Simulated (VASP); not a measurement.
# EuIr2 (Fd-3m) in VASP: notebook

The runs below take EuIr2 through single point, with PBEsol.

Program: VASP 6.6.1. These are calculated values, not measurements. Logs are shortened: lines on timing, memory, paths and dates and some standing lists are left out, and cuts for length are marked.

## (1) The cell of the first run

It takes space group Fd-3m (No. 227, cubic). The conventional cell has a = 7.833 Å, b = 7.833 Å, c = 7.833 Å, α = 90.00°, β = 90.00°, γ = 90.00°. Eu (site symmetry -43m) has 12 Ir at 3.25 Å and 4 Eu at 3.39 Å within 4.3 Å. Within 3.6 Å of Ir (site symmetry -3m) lie 6 Ir at 2.77 Å and 6 Eu at 3.25 Å.

## (2) Single point, PBEsol, collinear spin, ferromagnetic start

INCAR

```
  ALGO = Normal
  EDIFF = 1E-6
  ENCUT = 520
  GGA = PS
  ISIF = 2
  ISMEAR = -1
  ISPIN = 2
  LASPH = T
  LCHARG = F
  LMAXMIX = 6
  LORBIT = 11
  LREAL = F
  LWAVE = F
  MAGMOM = 7 7 0 0 0 0
  NBANDS = 48
  NELM = 150
  PREC = Accurate
  SIGMA = 0.1
```

KPOINTS

```
k-points
0
Gamma
  5 5 5
```

POSCAR

```
EuIr2
1.0
    0.0000000000      3.9162566801      3.9162566801
    3.9162566801      0.0000000000      3.9162566801
    3.9162566801      3.9162566801      0.0000000000
Eu Ir
2 4
Direct
    0.7500000000      0.7500000000      0.7500000000
    0.5000000000      0.5000000000      0.5000000000
    0.1250000000      0.6250000000      0.1250000000
    0.1250000000      0.1250000000      0.6250000000
    0.6250000000      0.1250000000      0.1250000000
    0.1250000000      0.1250000000      0.1250000000
```

Potentials or basis: VASP PAW PBE potentials, release 64 (Eu, Ir).

Command:

```
cat potpaw_PBE.64/Eu/POTCAR potpaw_PBE.64/Ir/POTCAR > POTCAR
mpirun -np 1 vasp_std > vasp.out
```

OUTCAR:

```text
EDIFF = 1E-6
   ENCUT = 520
   GGA = PS
   ISIF = 2
   ISMEAR = -1
   ISPIN = 2
   LASPH = T
   LORBIT = 11
   LREAL = F
   NELM = 150
   PREC = Accurate

 ion  position               nearest neighbor table
   1  0.750  0.750  0.750-   3 3.25   5 3.25   4 3.25   5 3.25   6 3.25   3 3.25   4 3.25   6 3.25
                             4 3.25   6 3.25   5 3.25   3 3.25   2 3.39   2 3.39   2 3.39   2 3.39
   2  0.500  0.500  0.500-   3 3.25   4 3.25   6 3.25   4 3.25   5 3.25   6 3.25   3 3.25   5 3.25
                             6 3.25   3 3.25   4 3.25   5 3.25   1 3.39   1 3.39   1 3.39   1 3.39
   3  0.125  0.625  0.125-   6 2.77   4 2.77   4 2.77   5 2.77   6 2.77   5 2.77   2 3.25   1 3.25
                             2 3.25   1 3.25   1 3.25   2 3.25
   4  0.125  0.125  0.625-   6 2.77   3 2.77   5 2.77   6 2.77   3 2.77   5 2.77   2 3.25   1 3.25
                             2 3.25   1 3.25   1 3.25   2 3.25
   5  0.625  0.125  0.125-   6 2.77   4 2.77   3 2.77   3 2.77   4 2.77   6 2.77   1 3.25   2 3.25
                             1 3.25   2 3.25   1 3.25   2 3.25
   6  0.125  0.125  0.125-   3 2.77   4 2.77   5 2.77   4 2.77   3 2.77   5 2.77   2 3.25   1 3.25
                             2 3.25   1 3.25   2 3.25   1 3.25

  LATTYP: Found a face centered cubic cell.
 ALAT       =     7.8325133602

  Lattice vectors:

 A1 = (   0.0000000000,   3.9162566801,   3.9162566801)
 A2 = (   3.9162566801,   0.0000000000,   3.9162566801)
 A3 = (   3.9162566801,   3.9162566801,   0.0000000000)

Analysis of symmetry for initial positions (statically):
=====================================================================
 Subroutine PRICEL returns:
 Original cell was already a primitive cell.

 Routine SETGRP: Setting up the symmetry group for a
 face centered cubic supercell.

 Subroutine GETGRP returns: Found 48 space group operations
 (whereof 24 operations were pure point group operations)
 out of a pool of 48 trial point group operations.

The static configuration has the point symmetry T_d .
 The point group associated with its full space group is O_h .

Analysis of symmetry for dynamics (positions and initial velocities):
=====================================================================
 Subroutine PRICEL returns:
 Original cell was already a primitive cell.

 Routine SETGRP: Setting up the symmetry group for a
 face centered cubic supercell.

 Subroutine GETGRP returns: Found 48 space group operations
 (whereof 24 operations were pure point group operations)
 out of a pool of 48 trial point group operations.

[... 148 lines left out ...]

 Free energy of the ion-electron system (eV)
  ---------------------------------------------------
  ext. energy  EPLUGINS =         0.00000000
  ---------------------------------------------------
  free energy    TOTEN  =       -65.52613834 eV

  energy without entropy =      -65.14133046  energy(sigma->0) =      -65.33373440

 E-fermi :   5.4966     XC(G=0): -12.1880

 val. band max:        5.4781172630   @ k =   0.2000   0.0000   0.0000
 cond. band min:       5.5102865547   @ k =   0.4000   0.0000   0.0000
 fundamental gap:      0.0321692917
 Fermi energy:         5.4966021946

 spin component 1

 k-point     1 :       0.0000    0.0000    0.0000
  band No.  band energies     occupation
      1     -35.5707      1.00000
      2     -35.4473      1.00000
      3     -14.4367      1.00000
      4     -14.4367      1.00000
      5     -14.4367      1.00000
      6     -14.0076      1.00000
[... 489 lines left out ...]
     46       6.9403      0.00000
     47       8.1420      0.00000
 Fermi energy:         5.4966021946

 spin component 2

 k-point     1 :       0.0000    0.0000    0.0000
  band No.  band energies     occupation
      1     -32.6310      1.00000
      2     -32.4798      1.00000
      3     -12.3460      1.00000
      4     -12.3460      1.00000
      5     -12.3460      1.00000
      6     -11.8425      1.00000
[... 489 lines left out ...]
     46       9.8117      0.00000
     47       9.8618      0.00000
 [bands above 47 left out]

------------------------ aborting loop because EDIFF is reached ----------------------------------------

  FORCE on cell =-STRESS in cart. coord.  units (eV):
  Direction    XX          YY          ZZ          XY          YZ          ZX
  --------------------------------------------------------------------------------------
  -------------------------------------------------------------------------------------
  Total      -12.1578351    -12.1578351    -12.1578351     -0.0000000     -0.0000000     -0.0000000
  in kB     -162.1524030   -162.1524030   -162.1524030     -0.0000000     -0.0000000     -0.0000000
  external PRESSURE =    -162.1524030 kB  Pullay stress =       0.0000000 kB

 VOLUME and BASIS-vectors are now :
 -----------------------------------------------------------------------------
  energy-cutoff  :      520.00
  volume of cell :      120.13
      direct lattice vectors                 reciprocal lattice vectors
     0.000000000  3.916256680  3.916256680    -0.127672939  0.127672939  0.127672939
     3.916256680  0.000000000  3.916256680     0.127672939 -0.127672939  0.127672939
     3.916256680  3.916256680  0.000000000     0.127672939  0.127672939 -0.127672939

 POSITION                                       TOTAL-FORCE (eV/Angst)
 -----------------------------------------------------------------------------------
      5.87439      5.87439      5.87439         0.000000      0.000000      0.000000
      3.91626      3.91626      3.91626        -0.000000     -0.000000     -0.000000
      2.93719      0.97906      2.93719        -0.000000      0.000000      0.000000
      2.93719      2.93719      0.97906        -0.000000      0.000000      0.000000
      0.97906      2.93719      2.93719        -0.000000      0.000000      0.000000
      0.97906      0.97906      0.97906        -0.000000      0.000000      0.000000
 -----------------------------------------------------------------------------------
    total drift:                               -0.000000     -0.000000      0.000000

  FREE ENERGIE OF THE ION-ELECTRON SYSTEM (eV)
  ---------------------------------------------------
  free  energy   TOTEN  =       -65.5261383435 eV

  energy  without entropy=      -65.1413304571  energy(sigma->0) =      -65.33373440

 total charge

# of ion       s       p       d       f       tot
--------------------------------------------------
    1        2.052   5.705   0.457   6.442  14.655
    2        2.052   5.705   0.457   6.442  14.655
    3        0.689   0.479   6.925   0.000   8.094
    4        0.689   0.479   6.925   0.000   8.094
    5        0.689   0.479   6.925   0.000   8.094
    6        0.689   0.479   6.925   0.000   8.094
--------------------------------------------------
tot          6.861  13.326  28.615  12.884  61.687

 magnetization (x)

# of ion       s       p       d       f       tot
--------------------------------------------------
    1       -0.002  -0.085   0.103   6.382   6.398
    2       -0.002  -0.085   0.103   6.382   6.398
    3       -0.009   0.016  -0.227   0.000  -0.220
    4       -0.009   0.016  -0.227   0.000  -0.220
    5       -0.009   0.016  -0.227   0.000  -0.220
    6       -0.009   0.016  -0.227   0.000  -0.220
--------------------------------------------------
tot         -0.039  -0.104  -0.704  12.764  11.917
```

OSZICAR:

```text
N       E                     dE             d eps       ncg     rms          rms(c)
DAV:   1     0.595254265043E+03    0.59525E+03   -0.26020E+04  2912   0.625E+03
DAV:   2     0.929979777146E+02   -0.50226E+03   -0.45789E+03  2872   0.823E+02
DAV:   3    -0.392686541728E+02   -0.13227E+03   -0.11910E+03  2616   0.249E+02
[... 42 lines left out ...]
DAV:  46    -0.655260570562E+02   -0.50623E-03   -0.35763E-04  3272   0.395E-01    0.658E-01
DAV:  47    -0.655261342388E+02   -0.77183E-04   -0.15029E-04  3664   0.175E-01    0.287E-01
DAV:  48    -0.655261392137E+02   -0.49749E-05   -0.40682E-05  3520   0.690E-02    0.153E-01
DAV:  49    -0.655261381533E+02    0.10604E-05   -0.16796E-05  3072   0.284E-02    0.130E-01
DAV:  50    -0.655261383435E+02   -0.19013E-06   -0.24522E-06  2120   0.132E-02
   1 F= -.65526138E+02 E0= -.65333734E+02  d E =-.384808E+00  mag=    12.6357
```

It took 9.3 min on 1 thread of Intel Xeon Platinum 8375C at 2.90GHz (Ice Lake), shared host; peak memory 0.38 GiB.

What came out:

```
Free energy                                           : -65.5261 eV
Pressure                                              : -16.2 GPa
Net moment                                            : 12.63 μB per cell
Site moments                                          : Eu +6.40; Ir -0.22 μB
Valence electrons inside the program's atomic spheres : Eu 14.65; Ir 8.09
```

Caveat: the cell stands under tension; the PAW data sets were made with another functional, which shifts forces and pressure a little; spin-orbit coupling is left out, which moves the levels of the heavy elements; semilocal functionals describe open f shells poorly, which spoils levels, moments and volumes.

## (3) Single point, PBEsol, collinear spin, ferromagnetic start

This run uses another cell than the first one, of 20.76 Å³/atom.

INCAR

```
SYSTEM = EuIr2
  ALGO = Normal
  EDIFF = 1E-6
  ENCUT = 520
  GGA = PS
  ISIF = 2
  ISMEAR = -1
  ISPIN = 2
  LASPH = .True.
  LCHARG = .False.
  LMAXMIX = 6
  LORBIT = 11
  LREAL = .False.
  LWAVE = .False.
  MAGMOM = 7 7 0 0 0 0
  NBANDS = 48
  NELM = 150
  PREC = Accurate
  SIGMA = 0.1
```

KPOINTS

```
k-points
0
Gamma
  5 5 5
  0 0 0
```

POSCAR: that of step 2 with these lines changed.

```diff
@@ -2,5 +2,5 @@
 1.0
-    0.0000000000      3.9162566801      3.9162566801
-    3.9162566801      0.0000000000      3.9162566801
-    3.9162566801      3.9162566801      0.0000000000
+    0.0000000000      3.9640206153      3.9640206153
+    3.9640206153      0.0000000000      3.9640206153
+    3.9640206153      3.9640206153      0.0000000000
 Eu Ir
```

Potentials or basis: VASP PAW PBE potentials, release 64 (Eu, Ir).

Command:

```
cat potpaw_PBE.64/Eu/POTCAR potpaw_PBE.64/Ir/POTCAR > POTCAR
mpirun -np 1 vasp_std > vasp.out
```

OUTCAR:

```text
SYSTEM = EuIr2
   EDIFF = 1E-6
   ENCUT = 520
   GGA = PS
   ISIF = 2
   ISMEAR = -1
   ISPIN = 2
   LASPH = .True.
   LORBIT = 11
   LREAL = .False.
   NELM = 150
   PREC = Accurate

 ion  position               nearest neighbor table
   1  0.750  0.750  0.750-   3 3.29   4 3.29   5 3.29   6 3.29   6 3.29   6 3.29   4 3.29   5 3.29
                             3 3.29   3 3.29   4 3.29   5 3.29   2 3.43   2 3.43   2 3.43   2 3.43
   2  0.500  0.500  0.500-   6 3.29   6 3.29   3 3.29   4 3.29   5 3.29   4 3.29   3 3.29   5 3.29
                             6 3.29   3 3.29   4 3.29   5 3.29   1 3.43   1 3.43   1 3.43   1 3.43
   3  0.125  0.625  0.125-   6 2.80   4 2.80   4 2.80   5 2.80   6 2.80   5 2.80   1 3.29   2 3.29
                             2 3.29   1 3.29   2 3.29   1 3.29
   4  0.125  0.125  0.625-   6 2.80   3 2.80   5 2.80   6 2.80   3 2.80   5 2.80   1 3.29   2 3.29
                             2 3.29   1 3.29   2 3.29   1 3.29
   5  0.625  0.125  0.125-   6 2.80   4 2.80   3 2.80   3 2.80   4 2.80   6 2.80   1 3.29   2 3.29
                             1 3.29   2 3.29   1 3.29   2 3.29
   6  0.125  0.125  0.125-   3 2.80   4 2.80   5 2.80   4 2.80   3 2.80   5 2.80   2 3.29   1 3.29
                             2 3.29   1 3.29   2 3.29   1 3.29

  LATTYP: Found a face centered cubic cell.
 ALAT       =     7.9280412306

  Lattice vectors:
[... 1213 lines left out ...]
 -----------------------------------------------------------------------------
  energy-cutoff  :      520.00
  volume of cell :      124.58
      direct lattice vectors                 reciprocal lattice vectors
     0.000000000  3.964020615  3.964020615    -0.126134561  0.126134561  0.126134561
     3.964020615  0.000000000  3.964020615     0.126134561 -0.126134561  0.126134561
     3.964020615  3.964020615  0.000000000     0.126134561  0.126134561 -0.126134561

 POSITION                                       TOTAL-FORCE (eV/Angst)
 -----------------------------------------------------------------------------------
      5.94603      5.94603      5.94603        -0.000000     -0.000000     -0.000000
      3.96402      3.96402      3.96402         0.000000      0.000000      0.000000
      2.97302      0.99101      2.97302         0.000000      0.000000     -0.000000
      2.97302      2.97302      0.99101         0.000000      0.000000     -0.000000
      0.99101      2.97302      2.97302         0.000000      0.000000     -0.000000
      0.99101      0.99101      0.99101         0.000000      0.000000     -0.000000
 -----------------------------------------------------------------------------------
    total drift:                               -0.000000     -0.000000      0.000000

  FREE ENERGIE OF THE ION-ELECTRON SYSTEM (eV)
  ---------------------------------------------------
  free  energy   TOTEN  =       -65.0287150548 eV

  energy  without entropy=      -64.6347405609  energy(sigma->0) =      -64.83172781

 total charge

# of ion       s       p       d       f       tot
--------------------------------------------------
    1        2.049   5.703   0.426   6.454  14.632
    2        2.049   5.703   0.426   6.454  14.632
    3        0.673   0.448   6.898   0.000   8.019
    4        0.673   0.448   6.898   0.000   8.019
    5        0.673   0.448   6.898   0.000   8.019
    6        0.673   0.448   6.898   0.000   8.019
--------------------------------------------------
tot          6.791  13.198  28.445  12.908  61.341

 magnetization (x)

# of ion       s       p       d       f       tot
--------------------------------------------------
    1       -0.003  -0.086   0.098   6.401   6.410
    2       -0.003  -0.086   0.098   6.401   6.410
    3       -0.009   0.015  -0.231   0.000  -0.225
    4       -0.009   0.015  -0.231   0.000  -0.225
    5       -0.009   0.015  -0.231   0.000  -0.225
    6       -0.009   0.015  -0.231   0.000  -0.225
--------------------------------------------------
tot         -0.040  -0.112  -0.729  12.801  11.920
```

OSZICAR:

```text
N       E                     dE             d eps       ncg     rms          rms(c)
DAV:   1     0.569584159592E+03    0.56958E+03   -0.26223E+04  2928   0.615E+03
[... 19 lines left out ...]
DAV:  21    -0.650292994430E+02    0.15421E-03   -0.58656E-04  3456   0.133E-01    0.896E+00
DAV:  22    -0.650286103481E+02    0.68909E-03   -0.74279E-04  3608   0.817E-01    0.376E+00
DAV:  23    -0.650286958209E+02   -0.85473E-04   -0.63444E-04  3808   0.153E-01    0.131E+00
DAV:  24    -0.650287114489E+02   -0.15628E-04   -0.69379E-05  3568   0.928E-02    0.670E-01
DAV:  25    -0.650287205065E+02   -0.90576E-05   -0.20087E-05  3664   0.563E-02    0.107E-01
DAV:  26    -0.650287151297E+02    0.53768E-05   -0.11013E-05  2696   0.852E-02    0.124E-02
DAV:  27    -0.650287150548E+02    0.74900E-07   -0.14560E-06  1728   0.193E-02
   1 F= -.65028715E+02 E0= -.64831728E+02  d E =-.393974E+00  mag=    12.6491
```

Run time: 5.3 min. Hardware: 1 thread of Intel Xeon Platinum 8375C at 2.90GHz (Ice Lake), shared host; peak memory 0.37 GiB.

What came out:

```
Free energy                                           : -65.0287 eV
Pressure                                              : -19.7 GPa
Net moment                                            : 12.65 μB per cell
Site moments                                          : Eu +6.41; Ir -0.23 μB
Valence electrons inside the program's atomic spheres : Eu 14.63; Ir 8.02
```

Caveat: the cell stands under tension; the PAW data sets were made with another functional, which shifts forces and pressure a little; spin-orbit coupling is left out, which moves the levels of the heavy elements; semilocal functionals describe open f shells poorly, which spoils levels, moments and volumes. The state reached can hang on the start; a lower one may exist.
